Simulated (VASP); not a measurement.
# SmRu2 (Fd-3m) in VASP: further runs

SmRu2 is run at these levels: r2SCAN; tasks: single point.

Everything below comes from runs of VASP 6.6.1. Logs are shortened: lines on timing, memory, paths and dates and some standing lists are left out, and cuts for length are marked.

## Step 1: The cell of the first run

It takes space group Fd-3m (No. 227, cubic). The conventional cell has a = 7.580 Å, b = 7.580 Å, c = 7.580 Å, α = 90.00°, β = 90.00°, γ = 90.00°. Ru (site symmetry -3m) has 6 Ru at 2.68 Å and 6 Sm at 3.14 Å within 3.5 Å. Sm (site symmetry -43m) has 12 Ru at 3.14 Å and 4 Sm at 3.28 Å within 4.1 Å.

## Step 2: Single point, r2SCAN, collinear spin, ferromagnetic start

File POSCAR:

```
SmRu2
1.0
    0.0000000000      3.7900000000      3.7900000000
    3.7900000000      0.0000000000      3.7900000000
    3.7900000000      3.7900000000      0.0000000000
Ru Sm
4 2
Direct
    0.1250000000      0.1250000000      0.1250000000
    0.6250000000      0.1250000000      0.1250000000
    0.1250000000      0.1250000000      0.6250000000
    0.1250000000      0.6250000000      0.1250000000
    0.5000000000      0.5000000000      0.5000000000
    0.7500000000      0.7500000000      0.7500000000
```

File INCAR.step1:

```
  ALGO = Normal
  EDIFF = 1E-4
  ENCUT = 520
  GGA = PE
  ISMEAR = -1
  ISPIN = 2
  LASPH = True
  LCHARG = False
  LMAXMIX = 6
  LREAL = False
  LWAVE = True
  MAGMOM = 2 2 2 2 5 5
  NBANDS = 57
  NELM = 150
  PREC = Accurate
  SIGMA = 0.05
```

File INCAR.step2:

```
  ALGO = Normal
  EDIFF = 1E-7
  ENCUT = 520
  ISIF = 2
  ISMEAR = -1
  ISPIN = 2
  ISTART = 1
  LASPH = True
  LCHARG = True
  LELF = True
  LMAXMIX = 6
  LMIXTAU = True
  LORBIT = 11
  LREAL = False
  LVHAR = True
  LWAVE = False
  MAGMOM = 2 2 2 2 5 5
  METAGGA = R2SCAN
  NBANDS = 57
  NELM = 150
  PREC = Accurate
  SIGMA = 0.05
```

File KPOINTS:

```
k-points
0
Gamma
  4 4 4
```

Potentials or basis: VASP PAW PBE potentials, release 64 (Ru_pv, Sm).

The run is started by

```bash
$ cat potpaw_PBE.64/Ru_pv/POTCAR potpaw_PBE.64/Sm/POTCAR > POTCAR
$ cp INCAR.step1 INCAR
$ mpirun -np 1 vasp_std > vasp.out
$ cp INCAR.step2 INCAR
$ mpirun -np 1 vasp_std > vasp.out
```

OUTCAR:

```text
EDIFF = 1E-7
   ENCUT = 520
   ISIF = 2
   ISMEAR = -1
   ISPIN = 2
   ISTART = 1
   LASPH = True
   LORBIT = 11
   LREAL = False
   METAGGA = R2SCAN
   NELM = 150
   PREC = Accurate

 ion  position               nearest neighbor table
   1  0.125  0.125  0.125-   2 2.68   3 2.68   4 2.68   3 2.68   4 2.68   2 2.68   6 3.14   5 3.14
                             6 3.14   5 3.14   6 3.14   5 3.14
   2  0.625  0.125  0.125-   1 2.68   3 2.68   4 2.68   1 2.68   3 2.68   4 2.68   5 3.14   6 3.14
                             5 3.14   6 3.14   6 3.14   5 3.14
   3  0.125  0.125  0.625-   1 2.68   1 2.68   2 2.68   4 2.68   4 2.68   2 2.68   6 3.14   5 3.14
                             6 3.14   5 3.14   6 3.14   5 3.14
   4  0.125  0.625  0.125-   1 2.68   3 2.68   1 2.68   2 2.68   3 2.68   2 2.68   6 3.14   5 3.14
                             6 3.14   5 3.14   6 3.14   5 3.14
   5  0.500  0.500  0.500-   3 3.14   4 3.14   2 3.14   3 3.14   1 3.14   2 3.14   4 3.14   1 3.14
                             1 3.14   2 3.14   3 3.14   4 3.14   6 3.28   6 3.28   6 3.28   6 3.28
   6  0.750  0.750  0.750-   1 3.14   2 3.14   4 3.14   2 3.14   3 3.14   3 3.14   4 3.14   2 3.14
                             3 3.14   1 3.14   4 3.14   1 3.14   5 3.28   5 3.28   5 3.28   5 3.28

  LATTYP: Found a face centered cubic cell.
 ALAT       =     7.5800000000

  Lattice vectors:

 A1 = (   0.0000000000,   3.7900000000,   3.7900000000)
 A2 = (   3.7900000000,   0.0000000000,   3.7900000000)
 A3 = (   3.7900000000,   3.7900000000,   0.0000000000)

Analysis of symmetry for initial positions (statically):
=====================================================================
 Subroutine PRICEL returns:
 Original cell was already a primitive cell.

 Routine SETGRP: Setting up the symmetry group for a
 face centered cubic supercell.

 Subroutine GETGRP returns: Found 48 space group operations
 (whereof 24 operations were pure point group operations)
 out of a pool of 48 trial point group operations.

The static configuration has the point symmetry T_d .
 The point group associated with its full space group is O_h .

Analysis of symmetry for dynamics (positions and initial velocities):
=====================================================================
 Subroutine PRICEL returns:
 Original cell was already a primitive cell.

 Routine SETGRP: Setting up the symmetry group for a
 face centered cubic supercell.

 Subroutine GETGRP returns: Found 48 space group operations
 (whereof 24 operations were pure point group operations)
 out of a pool of 48 trial point group operations.

The dynamic configuration has the point symmetry T_d .
 The point group associated with its full space group is O_h .

Analysis of structural, dynamic, and magnetic symmetry:
=====================================================================
 Subroutine PRICEL returns:
 Original cell was already a primitive cell.

 Routine SETGRP: Setting up the symmetry group for a
 face centered cubic supercell.

 Subroutine GETGRP returns: Found 48 space group operations
 (whereof 24 operations were pure point group operations)
 out of a pool of 48 trial point group operations.

The overall configuration has the point symmetry T_d .
 The point group associated with its full space group is O_h .

 Subroutine INISYM returns: Found 48 space group operations
 (whereof 24 operations are pure point group operations),
 and found     1 'primitive' translations

----------------------------------------------------------------------------------------

                                     Primitive cell

  volume of cell :     108.8799

  direct lattice vectors                    reciprocal lattice vectors
     0.000000000  3.790000000  3.790000000    -0.131926121  0.131926121  0.131926121
     3.790000000  0.000000000  3.790000000     0.131926121 -0.131926121  0.131926121
     3.790000000  3.790000000  0.000000000     0.131926121  0.131926121 -0.131926121

  length of vectors
     5.359869401  5.359869401  5.359869401     0.228502745  0.228502745  0.228502745

  position of ions in fractional coordinates (direct lattice)
     0.125000000  0.125000000  0.125000000
     0.625000000  0.125000000  0.125000000
     0.125000000  0.125000000  0.625000000
     0.125000000  0.625000000  0.125000000
     0.500000000  0.500000000  0.500000000
[... 49 lines left out ...]
   total plane-waves  NPLWV =  64000
   dimension x,y,z NGX =    40 NGY =   40 NGZ =   40
   dimension x,y,z NGXF=    80 NGYF=   80 NGZF=   80
   ions per type =               4   2
   NGX,Y,Z   is equivalent  to a cutoff of  12.41, 12.41, 12.41 a.u.
   NGXF,Y,Z  is equivalent  to a cutoff of  24.81, 24.81, 24.81 a.u.
 SYSTEM =  unknown system
   PREC   = accura    normal or accurate (medium, high low for compatibility)
   ISTART =      1    job   : 0-new  1-cont  2-samecut
   ICHARG =      0    charge: 1-file 2-atom 10-const
   ISPIN  =      2    spin polarized calculation?
   LNONCOLLINEAR =      F non collinear calculations
   LSORBIT =      F    spin-orbit coupling
   LASPH  =      T    aspherical Exc in radial PAW
   ENCUT  =  520.0 eV  38.22 Ry    6.18 a.u.   9.97  9.97  9.97*2*pi/ulx,y,z
   NELM   =    150;   NELMIN=  2; NELMDL=  0     # of ELM steps
   EDIFF  = 0.1E-06   stopping-criterion for ELM
   LREAL  =      F    real-space projection
   EDIFFG = 0.1E-05   stopping-criterion for IOM
   NSW    =      0    number of steps for IOM
   IBRION =     -1    ionic relax: 0-MD 1-quasi-New 2-CG
   NFREE  =      0    steps in history (QN), initial steepest desc. (CG)
   ISIF   =      2    stress and relaxation
   ISYM   =      2    0-nonsym 1-usesym 2-fastsym
   POTIM  = 0.5000    time-step for ionic-motion
   TEBEG  =    0.0;   TEEND  =   0.0 temperature during run
   PSTRESS=    0.0 pullay stress
   NELECT =      88.0000    total number of electrons
   NUPDOWN=      -1.0000    fix difference up-down
   EMIN   =  10.00;   EMAX   =-10.00  energy-range for DOS
   EFERMI =   0.00;   METHOD = LEGACY
   ISMEAR =    -1;   SIGMA  =   0.05  broadening in eV -4-tet -1-fermi 0-gaus
   EFERMI_NEDOS =   21; number of points for ismear=-14 and -15
   IALGO  =     38    algorithm
   IMIX   =      4    mixing-type and parameters
     AMIX     =   0.40;   BMIX     =  1.00
     AMIX_MAG =   1.60;   BMIX_MAG =  1.00
  volume/ion in A,a.u.               =      18.15       122.46
  Fermi-wavevector in a.u.,A,eV,Ry     =   1.524941  2.881722 31.639621  2.325447
  Thomas-Fermi vector in A             =   2.633180
   LORBIT       =     11    0 simple, 1 ext, 2 COOP (PROOUT), +10 PAW based schemes
   METAGGA = R2SCAN    functional components
   LHFCALC =     F    Hartree Fock is set to
   AEXX    =    0.0000 exact exchange contribution
   IVDW    =     0    specifies the selected vdW correction
   LEPSILON=     F    determine dielectric tensor
   LRPA    =     F    only Hartree local field effects (RPA)
 spin polarized calculation
  energy-cutoff  :      520.00
  volume of cell :      108.88
 maximum number of plane-waves:      2954
   NGX = 19   NGY = 19   NGZ = 19

 number of electron      88.0000015 magnetization       8.1658926

 Free energy of the ion-electron system (eV)
  ---------------------------------------------------
  ext. energy  EPLUGINS =         0.00000000
  ---------------------------------------------------
  free energy    TOTEN  =      -175.55600082 eV

  energy without entropy =     -175.42510269  energy(sigma->0) =     -175.49055175

 E-fermi :   8.0440     XC(G=0): -13.4844

 val. band max:        8.0423847993   @ k =   0.5000   0.5000   0.0000
 cond. band min:       8.0518777479   @ k =   0.5000   0.2500   0.0000
 fundamental gap:      0.0094929486
 Fermi energy:         8.0440476566

 spin component 1

 k-point     1 :       0.0000    0.0000    0.0000
  band No.  band energies     occupation
      1     -35.9957      1.00000
      2     -35.4346      1.00000
      3     -35.4346      1.00000
      4     -35.4346      1.00000
      5     -35.2341      1.00000
      6     -35.2341      1.00000
[... 461 lines left out ...]
     55       9.1582      0.00000
     56       9.1582      0.00000
 Fermi energy:         8.0440476566

 spin component 2

 k-point     1 :       0.0000    0.0000    0.0000
  band No.  band energies     occupation
      1     -36.8929      1.00000
      2     -36.4009      1.00000
      3     -36.4009      1.00000
      4     -36.4009      1.00000
      5     -36.2388      1.00000
      6     -36.2388      1.00000
[... 461 lines left out ...]
     55      12.5063      0.00000
     56      12.5063      0.00000
 [bands above 56 left out]

------------------------ aborting loop because EDIFF is reached ----------------------------------------

  FORCE on cell =-STRESS in cart. coord.  units (eV):
  Direction    XX          YY          ZZ          XY          YZ          ZX
  --------------------------------------------------------------------------------------
  -------------------------------------------------------------------------------------
  Total        0.6520274      0.6520274      0.6520274     -0.0000000      0.0000000     -0.0000000
  in kB        9.5946425      9.5946425      9.5946425     -0.0000000      0.0000000     -0.0000000
  external PRESSURE =       9.5946425 kB  Pullay stress =       0.0000000 kB

 VOLUME and BASIS-vectors are now :
 -----------------------------------------------------------------------------
  energy-cutoff  :      520.00
  volume of cell :      108.88
      direct lattice vectors                 reciprocal lattice vectors
     0.000000000  3.790000000  3.790000000    -0.131926121  0.131926121  0.131926121
     3.790000000  0.000000000  3.790000000     0.131926121 -0.131926121  0.131926121
     3.790000000  3.790000000  0.000000000     0.131926121  0.131926121 -0.131926121

 POSITION                                       TOTAL-FORCE (eV/Angst)
 -----------------------------------------------------------------------------------
      0.94750      0.94750      0.94750        -0.000000      0.000000     -0.000000
      0.94750      2.84250      2.84250        -0.000000      0.000000     -0.000000
      2.84250      2.84250      0.94750        -0.000000      0.000000     -0.000000
      2.84250      0.94750      2.84250        -0.000000      0.000000     -0.000000
      3.79000      3.79000      3.79000         0.000000      0.000000     -0.000000
      5.68500      5.68500      5.68500        -0.000000     -0.000000      0.000000
 -----------------------------------------------------------------------------------
    total drift:                                0.000000     -0.000000      0.000000

  FREE ENERGIE OF THE ION-ELECTRON SYSTEM (eV)
  ---------------------------------------------------
  free  energy   TOTEN  =      -175.5560008228 eV

  energy  without entropy=     -175.4251026857  energy(sigma->0) =     -175.49055175

 total charge

# of ion       s       p       d       f       tot
--------------------------------------------------
    1        0.425   6.205   6.006   0.000  12.636
    2        0.425   6.205   6.006   0.000  12.636
    3        0.425   6.205   6.006   0.000  12.636
    4        0.425   6.205   6.006   0.000  12.636
    5        2.073   5.696   0.601   5.320  13.689
    6        2.073   5.696   0.601   5.320  13.689
--------------------------------------------------
tot          5.846  36.211  25.226  10.640  77.923

 magnetization (x)

# of ion       s       p       d       f       tot
--------------------------------------------------
    1        0.006   0.032  -0.954   0.000  -0.916
    2        0.006   0.032  -0.954   0.000  -0.916
    3        0.006   0.032  -0.954   0.000  -0.916
    4        0.006   0.032  -0.954   0.000  -0.916
    5       -0.009  -0.121   0.192   5.245   5.306
    6       -0.009  -0.121   0.192   5.245   5.306
--------------------------------------------------
tot          0.006  -0.114  -3.432  10.489   6.949
```

It took 31 min on 1 thread of Intel Xeon Platinum 8375C at 2.90GHz (Ice Lake), shared host; peak memory 0.38 GiB.

Results:

```yaml
Free_energy: -175.5560 eV
Pressure: 1.0 GPa
Net_moment: 8.17 μB per cell
Site_moments: Ru -0.92; Sm +5.31 μB
Valence_electrons_inside_the_program's_atomic_spheres: Ru 12.64; Sm 13.69
```

Levels at points of the mesh, in eV from the Fermi level:
Spin up:
| k point | band 45 | band 46 | band 47 | band 48 | band 49 | band 50 |
| --- | --- | --- | --- | --- | --- | --- |
| (0.00, 0.00, 0.00) | -0.12 | -0.12 | 0.25 | 0.25 | 0.25 | 0.52 |
| (0.50, 0.00, 0.00) | -0.54 | -0.12 | -0.12 | 0.02 | 0.02 | 0.07 |
| (0.50, 0.50, 0.00) | -0.91 | -0.91 | 0.00 | 0.00 | 0.02 | 0.02 |
Spin down:
```csv
k point,band 36,band 37,band 38,band 39,band 40,band 41,band 42,band 43
"(0.00, 0.00, 0.00)",-0.74,-0.62,-0.62,0.47,0.47,1.69,1.69,1.69
"(0.50, 0.00, 0.00)",-1.94,-0.89,-0.77,-0.77,-0.29,-0.29,2.11,2.16
"(0.50, 0.50, 0.00)",-2.06,-1.28,-1.28,-0.54,-0.54,-0.46,-0.46,1.83
```

Caveat: the magnetic or orbital state may not be the lowest; the PAW data sets were made with another functional, which shifts forces and pressure a little; spin-orbit coupling is left out, which moves the levels of the heavy elements; without U or exact exchange the f levels are misplaced, which can shift volumes. The state reached can hang on the start; a lower one may exist.

## Step 3: Single point, r2SCAN, collinear spin, ferromagnetic start

POSCAR is that of step 2.

File INCAR.step1:

```
ALGO = Normal
EDIFF = 1E-4
ENCUT = 520
GGA = PE
ISMEAR = -1
ISPIN = 2
LASPH = True
LCHARG = False
LMAXMIX = 6
LREAL = False
LWAVE = True
MAGMOM = 0.2 0.2 0.2 0.2 0.5 0.5
NBANDS = 57
NELM = 150
PREC = Accurate
SIGMA = 0.05
```

File INCAR.step2:

```
ALGO = Normal
EDIFF = 1E-6
ENCUT = 520
ISIF = 2
ISMEAR = -1
ISPIN = 2
ISTART = 1
LASPH = True
LCHARG = False
LMAXMIX = 6
LMIXTAU = True
LORBIT = 11
LREAL = False
LWAVE = False
MAGMOM = 0.2 0.2 0.2 0.2 0.5 0.5
METAGGA = R2SCAN
NBANDS = 57
NELM = 150
PREC = Accurate
SIGMA = 0.05
```

KPOINTS is that of step 2.

Potentials or basis: VASP PAW PBE potentials, release 64 (Ru_pv, Sm).

The run is started by

```bash
$ cat potpaw_PBE.64/Ru_pv/POTCAR potpaw_PBE.64/Sm/POTCAR > POTCAR
$ cp INCAR.step1 INCAR
$ mpirun -np 1 vasp_std > vasp.out
$ cp INCAR.step2 INCAR
$ mpirun -np 1 vasp_std > vasp.out
```

OUTCAR:

```text
EDIFF = 1E-6
   ENCUT = 520
   ISIF = 2
   ISMEAR = -1
   ISPIN = 2
   ISTART = 1
   LASPH = True
   LORBIT = 11
   LREAL = False
   METAGGA = R2SCAN
   NELM = 150
   PREC = Accurate

 ion  position               nearest neighbor table
   1  0.125  0.125  0.125-   2 2.68   3 2.68   4 2.68   3 2.68   4 2.68   2 2.68   6 3.14   5 3.14
                             6 3.14   5 3.14   6 3.14   5 3.14
   2  0.625  0.125  0.125-   1 2.68   3 2.68   4 2.68   1 2.68   3 2.68   4 2.68   5 3.14   6 3.14
                             5 3.14   6 3.14   6 3.14   5 3.14
   3  0.125  0.125  0.625-   1 2.68   1 2.68   2 2.68   4 2.68   4 2.68   2 2.68   6 3.14   5 3.14
[... 1178 lines left out ...]
      0.94750      0.94750      0.94750         0.000000     -0.000000      0.000000
      0.94750      2.84250      2.84250         0.000000     -0.000000      0.000000
      2.84250      2.84250      0.94750         0.000000     -0.000000      0.000000
      2.84250      0.94750      2.84250         0.000000     -0.000000      0.000000
      3.79000      3.79000      3.79000        -0.000000      0.000000     -0.000000
      5.68500      5.68500      5.68500         0.000000      0.000000      0.000000
 -----------------------------------------------------------------------------------
    total drift:                                0.000000     -0.000000      0.000000

  FREE ENERGIE OF THE ION-ELECTRON SYSTEM (eV)
  ---------------------------------------------------
  free  energy   TOTEN  =      -175.5560007378 eV

  energy  without entropy=     -175.4251098506  energy(sigma->0) =     -175.49055529

 total charge

# of ion       s       p       d       f       tot
--------------------------------------------------
    1        0.425   6.205   6.006   0.000  12.636
    2        0.425   6.205   6.006   0.000  12.636
    3        0.425   6.205   6.006   0.000  12.636
    4        0.425   6.205   6.006   0.000  12.636
    5        2.073   5.696   0.601   5.320  13.689
    6        2.073   5.696   0.601   5.320  13.689
--------------------------------------------------
tot          5.846  36.211  25.226  10.640  77.924

 magnetization (x)

# of ion       s       p       d       f       tot
--------------------------------------------------
    1        0.006   0.032  -0.954   0.000  -0.916
    2        0.006   0.032  -0.954   0.000  -0.916
    3        0.006   0.032  -0.954   0.000  -0.916
    4        0.006   0.032  -0.954   0.000  -0.916
    5       -0.009  -0.121   0.192   5.245   5.306
    6       -0.009  -0.121   0.192   5.245   5.306
--------------------------------------------------
tot          0.006  -0.114  -3.432  10.489   6.949
```

OUTCAR.step1:

```text
EDIFF = 1E-4
   ENCUT = 520
   GGA = PE
   ISMEAR = -1
   ISPIN = 2
[... 1189 lines left out ...]
      2.84250      2.84250      0.94750         0.000000      0.000000      0.000000
      2.84250      0.94750      2.84250         0.000000      0.000000      0.000000
      3.79000      3.79000      3.79000        -0.000000     -0.000000     -0.000000
      5.68500      5.68500      5.68500         0.000000      0.000000      0.000000
 -----------------------------------------------------------------------------------
    total drift:                                0.000000      0.000000      0.000000

  FREE ENERGIE OF THE ION-ELECTRON SYSTEM (eV)
  ---------------------------------------------------
  free  energy   TOTEN  =       -56.0375656668 eV

  energy  without entropy=      -55.8801005697  energy(sigma->0) =      -55.95883312
```

OSZICAR.step1:

```text
N       E                     dE             d eps       ncg     rms          rms(c)
DAV:   1     0.909106688810E+03    0.90911E+03   -0.40251E+04  2850   0.642E+03
DAV:   2     0.992228779930E+02   -0.80988E+03   -0.76791E+03  2808   0.875E+02
[... 25 lines left out ...]
DAV:  28    -0.560115517682E+02   -0.43712E-03   -0.11794E-03  1989   0.150E-01    0.313E+01
DAV:  29    -0.560029128906E+02    0.86389E-02   -0.17535E-03  2333   0.706E-01    0.307E+01
DAV:  30    -0.560033735294E+02   -0.46064E-03   -0.64466E-04  2275   0.146E-01    0.306E+01
DAV:  31    -0.560104551419E+02   -0.70816E-02   -0.27258E-04  1677   0.225E-01    0.311E+01
DAV:  32    -0.560376058055E+02   -0.27151E-01   -0.57846E-03  2849   0.612E-01    0.333E+01
DAV:  33    -0.560375656668E+02    0.40139E-04   -0.42187E-04  2043   0.134E-01
   1 F= -.56037566E+02 E0= -.55958833E+02  d E =-.157465E+00  mag=     8.8198
```

Run time: 21 min. Hardware: 1 thread of Intel Xeon Platinum 8375C at 2.90GHz (Ice Lake), shared host; peak memory 0.4 GiB.

Results:

```
Free energy                                           : -175.5560 eV
Pressure                                              : 1.0 GPa
Net moment                                            : 8.17 μB per cell
Site moments                                          : Ru -0.92; Sm +5.31 μB
Valence electrons inside the program's atomic spheres : Ru 12.64; Sm 13.69
```

Caveat: the magnetic or orbital state may not be the lowest; the PAW data sets were made with another functional, which shifts forces and pressure a little; spin-orbit coupling is left out, which moves the levels of the heavy elements; without U or exact exchange the f levels are misplaced, which can shift volumes. The state reached can hang on the start; a lower one may exist.
